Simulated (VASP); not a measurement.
# ZrCu5 (F-43m) in VASP: single point with PBE

Aim: the single point of ZrCu5 with PBE.

Everything below comes from runs of VASP 6.6.1. Logs are shortened: lines on timing, memory, paths and dates and some standing lists are left out, and cuts for length are marked.

**1. Starting point**

The structure is cubic, space group F-43m (No. 216). The conventional cell has a = 6.870 Å, b = 6.870 Å, c = 6.870 Å, α = 90.00°, β = 90.00°, γ = 90.00°. Zr (site symmetry -43m) is surrounded by 16 Cu at 2.85 to 2.97 Å. Cu (site symmetry -43m) is surrounded by 12 Cu at 2.85 Å and 4 Zr at 2.97 Å. Around Cu (site symmetry 3m) lie 6 Cu at 2.43 Å.

**2. Single point, PBE**

Input file INCAR:

```
SYSTEM = ZrCu5
PREC = Accurate
ENCUT = 520
EDIFF = 1E-6
ISMEAR = 0
SIGMA = 0.1
LREAL = .False.
LASPH = .True.
NELM = 100
ALGO = Normal
ISIF = 2
LWAVE = .False.
LCHARG = .False.
GGA = PE
NBANDS = 42
```

Input file KPOINTS:

```
Automatic mesh
0
Gamma
  4 4 4
  0 0 0
```

Input file POSCAR:

```
ZrCu5
1.0
    0.0000000000      3.4350000000      3.4350000000
    3.4350000000      0.0000000000      3.4350000000
    3.4350000000      3.4350000000      0.0000000000
Zr Cu
1 5
Direct
    0.0000000000      0.0000000000      0.0000000000
    0.7500000000      0.7500000000      0.7500000000
    0.3750000000      0.8750000000      0.3750000000
    0.3750000000      0.3750000000      0.8750000000
    0.3750000000      0.3750000000      0.3750000000
    0.8750000000      0.3750000000      0.3750000000
```

Potentials or basis: VASP PAW PBE potentials, release 64 (Zr_sv, Cu).

Run with:

```console
cat potpaw_PBE.64/Zr_sv/POTCAR potpaw_PBE.64/Cu/POTCAR > POTCAR
mpirun -np 1 vasp_std > vasp.out
```

OUTCAR:

```text
SYSTEM = ZrCu5
   PREC = Accurate
   ENCUT = 520
   EDIFF = 1E-6
   ISMEAR = 0
   LREAL = .False.
   LASPH = .True.
   NELM = 100
   ISIF = 2
   GGA = PE

 ion  position               nearest neighbor table
   1  0.000  0.000  0.000-   3 2.85   4 2.85   6 2.85   3 2.85   5 2.85   6 2.85   4 2.85   5 2.85
                             6 2.85   3 2.85   4 2.85   5 2.85   2 2.97   2 2.97   2 2.97   2 2.97
   2  0.750  0.750  0.750-   1 2.97   1 2.97   1 2.97   1 2.97
   3  0.375  0.875  0.375-   5 2.43   4 2.43   4 2.43   5 2.43   6 2.43   6 2.43   1 2.85   1 2.85
                             1 2.85
   4  0.375  0.375  0.875-   5 2.43   3 2.43   5 2.43   6 2.43   3 2.43   6 2.43   1 2.85   1 2.85
                             1 2.85
   5  0.375  0.375  0.375-   3 2.43   4 2.43   6 2.43   4 2.43   3 2.43   6 2.43   1 2.85   1 2.85
                             1 2.85
   6  0.875  0.375  0.375-   5 2.43   4 2.43   3 2.43   3 2.43   4 2.43   5 2.43   1 2.85   1 2.85
                             1 2.85

  LATTYP: Found a face centered cubic cell.
 ALAT       =     6.8700000000

  Lattice vectors:

 A1 = (   0.0000000000,   3.4350000000,   3.4350000000)
 A2 = (   3.4350000000,   0.0000000000,   3.4350000000)
 A3 = (   3.4350000000,   3.4350000000,   0.0000000000)

Analysis of symmetry for initial positions (statically):
=====================================================================
 Subroutine PRICEL returns:
 Original cell was already a primitive cell.

 Routine SETGRP: Setting up the symmetry group for a
 face centered cubic supercell.

 Subroutine GETGRP returns: Found 24 space group operations
 (whereof 24 operations were pure point group operations)
 out of a pool of 48 trial point group operations.

The static configuration has the point symmetry T_d .

Analysis of symmetry for dynamics (positions and initial velocities):
=====================================================================
 Subroutine PRICEL returns:
 Original cell was already a primitive cell.

 Routine SETGRP: Setting up the symmetry group for a
 face centered cubic supercell.

 Subroutine GETGRP returns: Found 24 space group operations
 (whereof 24 operations were pure point group operations)
 out of a pool of 48 trial point group operations.

The dynamic configuration has the point symmetry T_d .

 Subroutine INISYM returns: Found 24 space group operations
 (whereof 24 operations are pure point group operations),
 and found     1 'primitive' translations

----------------------------------------------------------------------------------------

                                     Primitive cell

  volume of cell :      81.0607

  direct lattice vectors                    reciprocal lattice vectors
     0.000000000  3.435000000  3.435000000    -0.145560408  0.145560408  0.145560408
     3.435000000  0.000000000  3.435000000     0.145560408 -0.145560408  0.145560408
     3.435000000  3.435000000  0.000000000     0.145560408  0.145560408 -0.145560408

  length of vectors
     4.857823587  4.857823587  4.857823587     0.252118021  0.252118021  0.252118021

  position of ions in fractional coordinates (direct lattice)
     0.000000000  0.000000000  0.000000000
     0.750000000  0.750000000  0.750000000
     0.375000000  0.875000000  0.375000000
     0.375000000  0.375000000  0.875000000
     0.375000000  0.375000000  0.375000000
     0.875000000  0.375000000  0.375000000

  ion indices of the primitive-cell ions
   primitive index   ion index
                 1           1
                 2           2
                 3           3
                 4           4
                 5           5
                 6           6

----------------------------------------------------------------------------------------

 KPOINTS: Automatic mesh

Automatic generation of k-mesh.
 Grid dimensions read from file:
 generate k-points for:    4    4    4

 Generating k-lattice:

  Cartesian coordinates                     Fractional coordinates (reciprocal lattice)
    -0.036390102  0.036390102  0.036390102     0.250000000  0.000000000  0.000000000
     0.036390102 -0.036390102  0.036390102     0.000000000  0.250000000  0.000000000
     0.036390102  0.036390102 -0.036390102     0.000000000  0.000000000  0.250000000

  Length of vectors
     0.063029505  0.063029505  0.063029505

  Shift w.r.t. Gamma in fractional coordinates (k-lattice)
     0.000000000  0.000000000  0.000000000

 Subroutine IBZKPT returns following result:
 ===========================================

 Found      8 irreducible k-points:

 Following reciprocal coordinates:
            Coordinates               Weight
  0.000000  0.000000  0.000000      1.000000
  0.250000  0.000000  0.000000      8.000000
  0.500000  0.000000  0.000000      4.000000
  0.250000  0.250000  0.000000      6.000000
  0.500000  0.250000  0.000000     24.000000
 -0.250000  0.250000  0.000000     12.000000
  0.500000  0.500000  0.000000      3.000000
 -0.250000  0.500000  0.250000      6.000000
   k-points           NKPTS =      8   k-points in BZ     NKDIM =      8   number of bands    NBANDS=     42
   number of dos      NEDOS =    301   number of ions     NIONS =      6
   total plane-waves  NPLWV =  46656
   dimension x,y,z NGX =    36 NGY =   36 NGZ =   36
   dimension x,y,z NGXF=    72 NGYF=   72 NGZF=   72
   ions per type =               1   5
   NGX,Y,Z   is equivalent  to a cutoff of  12.32, 12.32, 12.32 a.u.
   NGXF,Y,Z  is equivalent  to a cutoff of  24.64, 24.64, 24.64 a.u.
 SYSTEM =  ZrCu5
   PREC   = accura    normal or accurate (medium, high low for compatibility)
   ISTART =      0    job   : 0-new  1-cont  2-samecut
   ICHARG =      2    charge: 1-file 2-atom 10-const
   ISPIN  =      1    spin polarized calculation?
   LNONCOLLINEAR =      F non collinear calculations
   LSORBIT =      F    spin-orbit coupling
   LASPH  =      T    aspherical Exc in radial PAW
   ENCUT  =  520.0 eV  38.22 Ry    6.18 a.u.   9.03  9.03  9.03*2*pi/ulx,y,z
   NELM   =    100;   NELMIN=  2; NELMDL= -5     # of ELM steps
   EDIFF  = 0.1E-05   stopping-criterion for ELM
   LREAL  =      F    real-space projection
   EDIFFG = 0.1E-04   stopping-criterion for IOM
   NSW    =      0    number of steps for IOM
   IBRION =     -1    ionic relax: 0-MD 1-quasi-New 2-CG
   NFREE  =      0    steps in history (QN), initial steepest desc. (CG)
   ISIF   =      2    stress and relaxation
   ISYM   =      2    0-nonsym 1-usesym 2-fastsym
   POTIM  = 0.5000    time-step for ionic-motion
   TEBEG  =    0.0;   TEEND  =   0.0 temperature during run
   PSTRESS=    0.0 pullay stress
   NELECT =      67.0000    total number of electrons
   NUPDOWN=      -1.0000    fix difference up-down
   EMIN   =  10.00;   EMAX   =-10.00  energy-range for DOS
   EFERMI =   0.00;   METHOD = LEGACY
   ISMEAR =     0;   SIGMA  =   0.10  broadening in eV -4-tet -1-fermi 0-gaus
   EFERMI_NEDOS =   21; number of points for ismear=-14 and -15
   IALGO  =     38    algorithm
   IMIX   =      4    mixing-type and parameters
     AMIX     =   0.40;   BMIX     =  1.00
     AMIX_MAG =   1.60;   BMIX_MAG =  1.00
  volume/ion in A,a.u.               =      13.51        91.17
  Fermi-wavevector in a.u.,A,eV,Ry     =   1.536372  2.903322 32.115718  2.360439
  Thomas-Fermi vector in A             =   2.643030
   LORBIT       =      0    0 simple, 1 ext, 2 COOP (PROOUT), +10 PAW based schemes
   GGA     = PE    functional components
   LHFCALC =     F    Hartree Fock is set to
   AEXX    =    0.0000 exact exchange contribution
   IVDW    =     0    specifies the selected vdW correction
   LEPSILON=     F    determine dielectric tensor
   LRPA    =     F    only Hartree local field effects (RPA)
 non-spin polarized calculation
 Gauss-broadening in eV      SIGMA  =   0.10
  energy-cutoff  :      520.00
  volume of cell :       81.06
 maximum number of plane-waves:      2200
   NGX = 19   NGY = 19   NGZ = 19

 number of electron      67.0000021 magnetization

 Free energy of the ion-electron system (eV)
  ---------------------------------------------------
  ext. energy  EPLUGINS =         0.00000000
  ---------------------------------------------------
  free energy    TOTEN  =       -27.85573185 eV

  energy without entropy =      -27.84206067  energy(sigma->0) =      -27.84889626

 E-fermi :   8.2017     XC(G=0): -12.3575

 val. band max:        8.0951043987   @ k =   0.5000   0.2500   0.0000
 cond. band min:       8.2571161430   @ k =   0.5000   0.5000   0.0000
 fundamental gap:      0.1620117443
 Fermi energy:         8.2016999829

 k-point     1 :       0.0000    0.0000    0.0000
  band No.  band energies     occupation
      1     -40.9751      2.00000
      2     -19.0043      2.00000
      3     -19.0043      2.00000
      4     -19.0043      2.00000
      5      -0.5064      2.00000
      6       2.9943      2.00000
[... 34 lines left out ...]
     41      15.5154      0.00000
     42      15.5188      0.00000

 k-point     2 :       0.2500    0.0000    0.0000
  band No.  band energies     occupation
      1     -40.9748      2.00000
      2     -19.0118      2.00000
      3     -19.0049      2.00000
      4     -19.0049      2.00000
      5       0.1429      2.00000
      6       3.0496      2.00000
[... 34 lines left out ...]
     41      14.4381      0.00000
     42      14.4381      0.00000

 k-point     3 :       0.5000    0.0000    0.0000
  band No.  band energies     occupation
      1     -40.9745      2.00000
      2     -19.0193      2.00000
      3     -19.0055      2.00000
      4     -19.0055      2.00000
      5       1.4836      2.00000
      6       2.2468      2.00000
[... 177 lines left out ...]
      4     -19.0090      2.00000
      5       2.2245      2.00000
      6       2.4230      2.00000
[... 34 lines left out ...]
     41      16.2982      0.00000
     42      16.6159      0.00000

 k-point     8 :      -0.2500    0.5000    0.2500
  band No.  band energies     occupation
      1     -40.9744      2.00000
      2     -19.0140      2.00000
      3     -19.0127      2.00000
      4     -19.0091      2.00000
      5       2.4684      2.00000
      6       2.5662      2.00000
[... 34 lines left out ...]
     41      14.5460      0.00000
     42      15.6839      0.00000

------------------------ aborting loop because EDIFF is reached ----------------------------------------

  FORCE on cell =-STRESS in cart. coord.  units (eV):
  Direction    XX          YY          ZZ          XY          YZ          ZX
  --------------------------------------------------------------------------------------
  -------------------------------------------------------------------------------------
  Total        1.1656654      1.1656654      1.1656654     -0.0000000      0.0000000     -0.0000000
  in kB       23.0395642     23.0395642     23.0395642     -0.0000000      0.0000000     -0.0000000
  external PRESSURE =      23.0395642 kB  Pullay stress =       0.0000000 kB

 VOLUME and BASIS-vectors are now :
 -----------------------------------------------------------------------------
  energy-cutoff  :      520.00
  volume of cell :       81.06
      direct lattice vectors                 reciprocal lattice vectors
     0.000000000  3.435000000  3.435000000    -0.145560408  0.145560408  0.145560408
     3.435000000  0.000000000  3.435000000     0.145560408 -0.145560408  0.145560408
     3.435000000  3.435000000  0.000000000     0.145560408  0.145560408 -0.145560408

 POSITION                                       TOTAL-FORCE (eV/Angst)
 -----------------------------------------------------------------------------------
      0.00000      0.00000      0.00000        -0.000000     -0.000000     -0.000000
      5.15250      5.15250      5.15250        -0.000000     -0.000000     -0.000000
      4.29375      2.57625      4.29375        -0.153181      0.153181     -0.153181
      4.29375      4.29375      2.57625        -0.153181     -0.153181      0.153181
      2.57625      2.57625      2.57625         0.153181      0.153181      0.153181
      2.57625      4.29375      4.29375         0.153181     -0.153181     -0.153181
 -----------------------------------------------------------------------------------
    total drift:                               -0.000001     -0.000001     -0.000001

  FREE ENERGIE OF THE ION-ELECTRON SYSTEM (eV)
  ---------------------------------------------------
  free  energy   TOTEN  =       -27.8557318497 eV

  energy  without entropy=      -27.8420606720  energy(sigma->0) =      -27.84889626
```

Wall time 25 s (1 thread of Intel Xeon 6975P-C (Granite Rapids), shared host); peak memory 0.2 GiB.

What came out:

| Property | Result |
| --- | --- |
| Free energy | -27.8557 eV |
| Pressure | 2.3 GPa |
| Band gap on the k mesh | none (metal or under the smearing width) |

Caveat: the k mesh is coarse (spacing up to 0.40 Å⁻¹), so the values aren't converged.
